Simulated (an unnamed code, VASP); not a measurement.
# Cross-check of Li2Se between VASP and the unnamed code, part 2 of 2

Aim: how closely do two programs agree when they are given the same cell, functional and k mesh? The cell is taken from a series of VASP runs on this material, whose earlier steps may have relaxed, scaled or displaced it; both programs get it as it stands.

VASP 6.6.1 and the unnamed code.

So far: The structure; the unnamed code: relaxation of cell and atoms, r2SCAN with rVV10.

## Step 3: VASP: relaxation of cell and atoms, r2SCAN with rVV10

Level of this step: r2SCAN with rVV10; plane waves and PAW (Se, Li_sv) (VASP).

The same cell, functional, mesh and smearing now go to VASP, with its own data sets and cutoff.

Lines of VASP's logs that name or quote its potential files are left out.

INCAR

```
SYSTEM = Li2Se
PREC = Accurate
ENCUT = 650
EDIFF = 1E-06
NELM = 100
ISMEAR = 0
SIGMA = 0.03
LREAL = .FALSE.
ALGO = Normal
METAGGA = R2SCAN
LUSE_VDW = .TRUE.
IVDW_NL = 2
BPARAM = 11.95
CPARAM = 0.0093
LASPH = .TRUE.
NBANDS = 12
LORBIT = 11
LWAVE = .FALSE.
LCHARG = .FALSE.
KPAR = 4
IBRION = 2
NSW = 50
ISIF = 3
EDIFFG = -0.006
```

POSCAR

```
Li2Se
1.0
    0.0000000000      2.9740201932      2.9740201932
    2.9740201932      0.0000000000      2.9740201932
    2.9740201932      2.9740201932      0.0000000000
Se Li
1 2
Direct
    0.0000000000      0.0000000000      0.0000000000
    0.7500000000      0.7500000000      0.7500000000
    0.2500000000      0.2500000000      0.2500000000
```

KPOINTS

```
Automatic mesh
0
Gamma
6 6 6
0 0 0
```

Potentials, in the order of the species: Se and Li_sv (PBE family, release 64).

Run with:

```console
> mpirun -np 4 vasp_std
```

Numbers of over 12 decimals in the logs are rounded to 6 here.

The program printed:

```text
[banner, memory and clock lines left out]
running    4 mpi-ranks, on    1 nodes
 distrk:  each k-point on    1 cores,    4 groups
 distr:  one band on    1 cores,    1 groups

 POSCAR found type information on POSCAR SeLi
 POSCAR found :  2 types and       3 ions
|                                                                             |
|               ----> ADVICE to this user running VASP <----                  |
|                                                                             |
|     You have switched on vdW-DFT.                                           |
|     This routine was written and supplied by Jiri Klimes. We recommend      |
|     that you carefully read and cite the following publications:            |
|       J. Klimes, D.R. Bowler, A. Michelides                                 |
|          J. Phys.: Cond Matt. 22 022201 (2010)                              |
|       J. Klimes, D.R. Bowler, A. Michelides                                 |
|          Phys. Rev. B. 83, 195131 (2011)                                    |
|     and references therein.                                                 |
|                                                                             |

|                                                                             |
|               ----> ADVICE to this user running VASP <----                  |
|                                                                             |
|     You enforced a specific xc type in the INCAR file but a different       |
|     [... a line on the potential file left out ...]
|     I HOPE YOU KNOW WHAT YOU ARE DOING!                                     |
|                                                                             |

 LDA part: xc-table for (None), standard interpolation
 POSCAR, INCAR and KPOINTS ok, starting setup
 FFT: planning ... GRIDC
 FFT: planning ... GRID_SOFT
 FFT: planning ... GRID
 WAVECAR not read
 entering main loop
       N       E                     dE             d eps       ncg     rms          rms(c)
Total rVV10 correction in eV:      0.3069668    13.3714802
Total rVV10 correction in eV:      0.3069668    13.3714802
Total rVV10 correction in eV:      0.3069668    13.3714802
Total rVV10 correction in eV:      0.3069668    13.3714802
DAV:   1     0.355546164849E+02    0.35555E+02   -0.65271E+03   384   0.117E+03
DAV:   2    -0.170413035318E+02   -0.52596E+02   -0.49668E+02   460   0.221E+02
DAV:   3    -0.246020490807E+02   -0.75607E+01   -0.75234E+01   704   0.537E+01
DAV:   4    -0.248197524537E+02   -0.21770E+00   -0.21761E+00   504   0.115E+01
DAV:   5    -0.248240776492E+02   -0.43252E-02   -0.43251E-02   596   0.149E+00    0.308E+00
Total rVV10 correction in eV:      0.3178259    13.3714799
Total rVV10 correction in eV:      0.3178259    13.3714799
Total rVV10 correction in eV:      0.3178259    13.3714799
Total rVV10 correction in eV:      0.3178259    13.3714799
DAV:   6    -0.230857671530E+02    0.17383E+01   -0.65703E-01   556   0.566E+00    0.227E+00
Total rVV10 correction in eV:      0.3335514    13.3714799
Total rVV10 correction in eV:      0.3335514    13.3714799
Total rVV10 correction in eV:      0.3335514    13.3714799
Total rVV10 correction in eV:      0.3335514    13.3714799
DAV:   7    -0.230978284319E+02   -0.12061E-01   -0.23713E-01   440   0.305E+00    0.678E-01
Total rVV10 correction in eV:      0.3347185    13.3714799
Total rVV10 correction in eV:      0.3347185    13.3714799
Total rVV10 correction in eV:      0.3347185    13.3714799
Total rVV10 correction in eV:      0.3347185    13.3714799
DAV:   8    -0.230985469068E+02   -0.71847E-03   -0.12763E-02   448   0.857E-01    0.274E-01
Total rVV10 correction in eV:      0.3388875    13.3714799
Total rVV10 correction in eV:      0.3388875    13.3714799
Total rVV10 correction in eV:      0.3388875    13.3714799
Total rVV10 correction in eV:      0.3388875    13.3714799
DAV:   9    -0.230990252008E+02   -0.47829E-03   -0.27222E-03   432   0.515E-01    0.186E-01
Total rVV10 correction in eV:      0.3385839    13.3714799
Total rVV10 correction in eV:      0.3385839    13.3714799
Total rVV10 correction in eV:      0.3385839    13.3714799
Total rVV10 correction in eV:      0.3385839    13.3714799
DAV:  10    -0.230990305148E+02   -0.53140E-05   -0.88308E-05   616   0.893E-02    0.709E-02
Total rVV10 correction in eV:      0.3389090    13.3714799
Total rVV10 correction in eV:      0.3389090    13.3714799
Total rVV10 correction in eV:      0.3389090    13.3714799
Total rVV10 correction in eV:      0.3389090    13.3714799
DAV:  11    -0.230990491691E+02   -0.18654E-04   -0.33650E-05   424   0.568E-02    0.274E-02
Total rVV10 correction in eV:      0.3389555    13.3714799
Total rVV10 correction in eV:      0.3389555    13.3714799
Total rVV10 correction in eV:      0.3389555    13.3714799
Total rVV10 correction in eV:      0.3389555    13.3714799
DAV:  12    -0.230990461847E+02    0.29844E-05   -0.34564E-06   548   0.169E-02    0.761E-03
Total rVV10 correction in eV:      0.3389683    13.3714799
Total rVV10 correction in eV:      0.3389683    13.3714799
Total rVV10 correction in eV:      0.3389683    13.3714799
Total rVV10 correction in eV:      0.3389683    13.3714799
DAV:  13    -0.230990446877E+02    0.14970E-05   -0.17582E-07   264   0.435E-03    0.144E-03
Total rVV10 correction in eV:      0.3389694    13.3714799
Total rVV10 correction in eV:      0.3389694    13.3714799
Total rVV10 correction in eV:      0.3389694    13.3714799
Total rVV10 correction in eV:      0.3389694    13.3714799
DAV:  14    -0.230990445750E+02    0.11274E-06   -0.17279E-08   216   0.147E-03
Total rVV10 correction in eV:      0.3389707    13.3714799
Total rVV10 correction in eV:      0.3389707    13.3714799
Total rVV10 correction in eV:      0.3389707    13.3714799
Total rVV10 correction in eV:      0.3389707    13.3714799
Total rVV10 correction in eV:      0.3389701    13.3714799
Total rVV10 correction in eV:      0.3389701    13.3714799
Total rVV10 correction in eV:      0.3389701    13.3714799
Total rVV10 correction in eV:      0.3389701    13.3714799
   1 F= -.23099045E+02 E0= -.23099045E+02  d E =-.230990E+02
 curvature:   0.00 expect dE= 0.000E+00 dE for cont linesearch  0.000E+00
 trial: gam= 0.00000 g(F)=  0.370E-49 g(S)=  0.139E-08 ort = 0.000E+00 (trialstep = 0.100E+01)
 search vector abs. value=  0.149E-08
 reached required accuracy - stopping structural energy minimisation
```

From OUTCAR (step 3):

```text
ion  position               nearest neighbor table
   1  0.000  0.000  0.000-   2 2.58   2 2.58   2 2.58   2 2.58   3 2.58   3 2.58   3 2.58   3 2.58

  LATTYP: Found a face centered cubic cell.
 ALAT       =     5.9480403864

 Subroutine GETGRP returns: Found 48 space group operations
 (whereof 48 operations were pure point group operations)

The static configuration has the point symmetry O_h .

 Found     16 irreducible k-points:

   k-points           NKPTS =     16   k-points in BZ     NKDIM =     16   number of bands    NBANDS=     12

   dimension x,y,z NGX =    36 NGY =   36 NGZ =   36
   dimension x,y,z NGXF=    72 NGYF=   72 NGZF=   72

   ENCUT  =  650.0 eV  47.77 Ry    6.91 a.u.   8.74  8.74  8.74*2*pi/ulx,y,z

   NELECT =      12.0000    total number of electrons

 k-points in reciprocal lattice and weights: Automatic mesh
   0.00000000  0.00000000  0.00000000       0.005
   0.16666667  0.00000000  0.00000000       0.037
   0.33333333  0.00000000  0.00000000       0.037
   0.50000000  0.00000000  0.00000000       0.019
   0.16666667  0.16666667  0.00000000       0.028
   0.33333333  0.16666667  0.00000000       0.111
   0.50000000  0.16666667  0.00000000       0.111
  -0.33333333  0.16666667  0.00000000       0.111
  -0.16666667  0.16666667  0.00000000       0.056
[...]
-0.33333333  0.33333333  0.16666667       0.111
  -0.33333333  0.50000000  0.16666667       0.056

 average (electrostatic) potential at core
       1 -59.5392       2 -67.0273       3 -67.0273

 E-fermi :   1.0931

 k-point     1 :       0.0000    0.0000    0.0000
  band No.  band energies     occupation
    ...
      2     -45.1867      2.00000
      3     -10.9876      2.00000
      4       0.8629      2.00000
      5       0.8629      2.00000
      6       0.8629      2.00000
      7       5.0666      0.00000
      8       7.1577      0.00000
      9       7.1577      0.00000
     10       7.1580      0.00000
     11      12.1075      0.00000
    ...

 k-point     2 :       0.1667    0.0000    0.0000
  band No.  band energies     occupation
    ...
      2     -45.1885      2.00000
      3     -10.8958      2.00000
      4      -0.1624      2.00000
      5       0.7050      2.00000
      6       0.7051      2.00000
      7       5.7813      0.00000
      8       7.5390      0.00000
      9       7.5393      0.00000
     10       7.8557      0.00000
     11      10.7044      0.00000
    ...

 k-point     3 :       0.3333    0.0000    0.0000
  band No.  band energies     occupation
    ...
      2     -45.1929      2.00000
      3     -10.6966      2.00000
      4      -1.5721      2.00000
      5       0.4348      2.00000
      6       0.4349      2.00000
      7       6.5637      0.00000
      8       7.6373      0.00000
      9       7.6375      0.00000
     10       9.0891      0.00000
     11      11.2876      0.00000
    ...

  Total       -0.0001696     -0.0001696     -0.0001696      0.0000000      0.0000000      0.0000000
  in kB       -0.0051663     -0.0051663     -0.0051663      0.0000000      0.0000000      0.0000000
  external PRESSURE =      -0.0051663 kB  Pullay stress =       0.0000000 kB

  energy-cutoff  :      650.00
  volume of cell :       52.61
      direct lattice vectors                 reciprocal lattice vectors
     0.000000000  2.974020193  2.974020193    -0.168122598  0.168122598  0.168122598
     2.974020193  0.000000000  2.974020193     0.168122598 -0.168122598  0.168122598
     2.974020193  2.974020193  0.000000000     0.168122598  0.168122598 -0.168122598

 POSITION                                       TOTAL-FORCE (eV/Angst)
 -----------------------------------------------------------------------------------
      0.00000      0.00000      0.00000         0.000000     -0.000000      0.000000
      4.46103      4.46103      4.46103        -0.000000     -0.000000     -0.000000
      1.48701      1.48701      1.48701         0.000000      0.000000      0.000000
 -----------------------------------------------------------------------------------
    total drift:                                0.000000      0.000000      0.000000

  FREE ENERGIE OF THE ION-ELECTRON SYSTEM (eV)
  ---------------------------------------------------
  free  energy   TOTEN  =       -23.0990445750 eV

  energy  without entropy=      -23.0990445750  energy(sigma->0) =      -23.09904457

 reached required accuracy - stopping structural energy minimisation

 total charge
# of ion       s       p       d       tot
------------------------------------------
    1        1.414   2.566   0.004   3.985
    2        2.016   0.017   0.000   2.032
    3        2.016   0.017   0.000   2.032
--------------------------------------------------
tot          5.445   2.600   0.004   8.049

[... 3 further parts left out ...]
```

## Step 4: Comparison

Known differences besides the potentials themselves: VASP keeps PBE cores, the unnamed code makes them for the functional; both relaxations stop at a tolerance, which leaves soft axes loose, and VASP keeps its plane-wave basis; the data sets hold 22 valence electrons in the unnamed code (default PAW (the set named soft_2) files) and 12 in VASP; the cutoff is 500 eV in the unnamed code and 650 eV in VASP; the unnamed code adds a Pulay correction to the stress that steers its cell, VASP none. Total energies have different zeros and are not compared.

Both answers:

| quantity | unnamed code | VASP | difference |
| --- | --- | --- | --- |
| volume (Å³) | 52.94 | 52.61 | +0.64 % |
| edge a after relaxation, in the typed setting (Å) | 4.215 | 4.206 | +0.21 % |

The walks stopped with 0.03 GPa left in the unnamed code and 0.00 GPa in VASP; each walk ends within a tolerance, so the volume difference is uncertain by about these residues over the bulk modulus, most in soft cells.

## Step 5: Outcome

* difference in volume (relaxation of cell and atoms, r2SCAN with rVV10): 0.64 %

The difference in volume is 0.64 % (relaxation of cell and atoms, r2SCAN with rVV10), within the 1.2 % picked in this series as the mark of a large difference, as far as the stopping tolerances let one tell. 1 further run of this series is not shown here. Such differences can come from data sets, numerical settings and the points named under the comparisons, not from the functional's error against experiment.

[Lines on the potential files, build, host, timing and source positions are cut from VASP's logs without a mark.]

[Logs are printed without paths, hosts, clocks, repeated set-up lines and the standing remarks that a program may print on its own settings, such as how far it seeks lower states.]

[Hosts, paths, dates, database ids (printed as entryN), source tags and the programs' standing remarks are cut or masked in the printed files.]
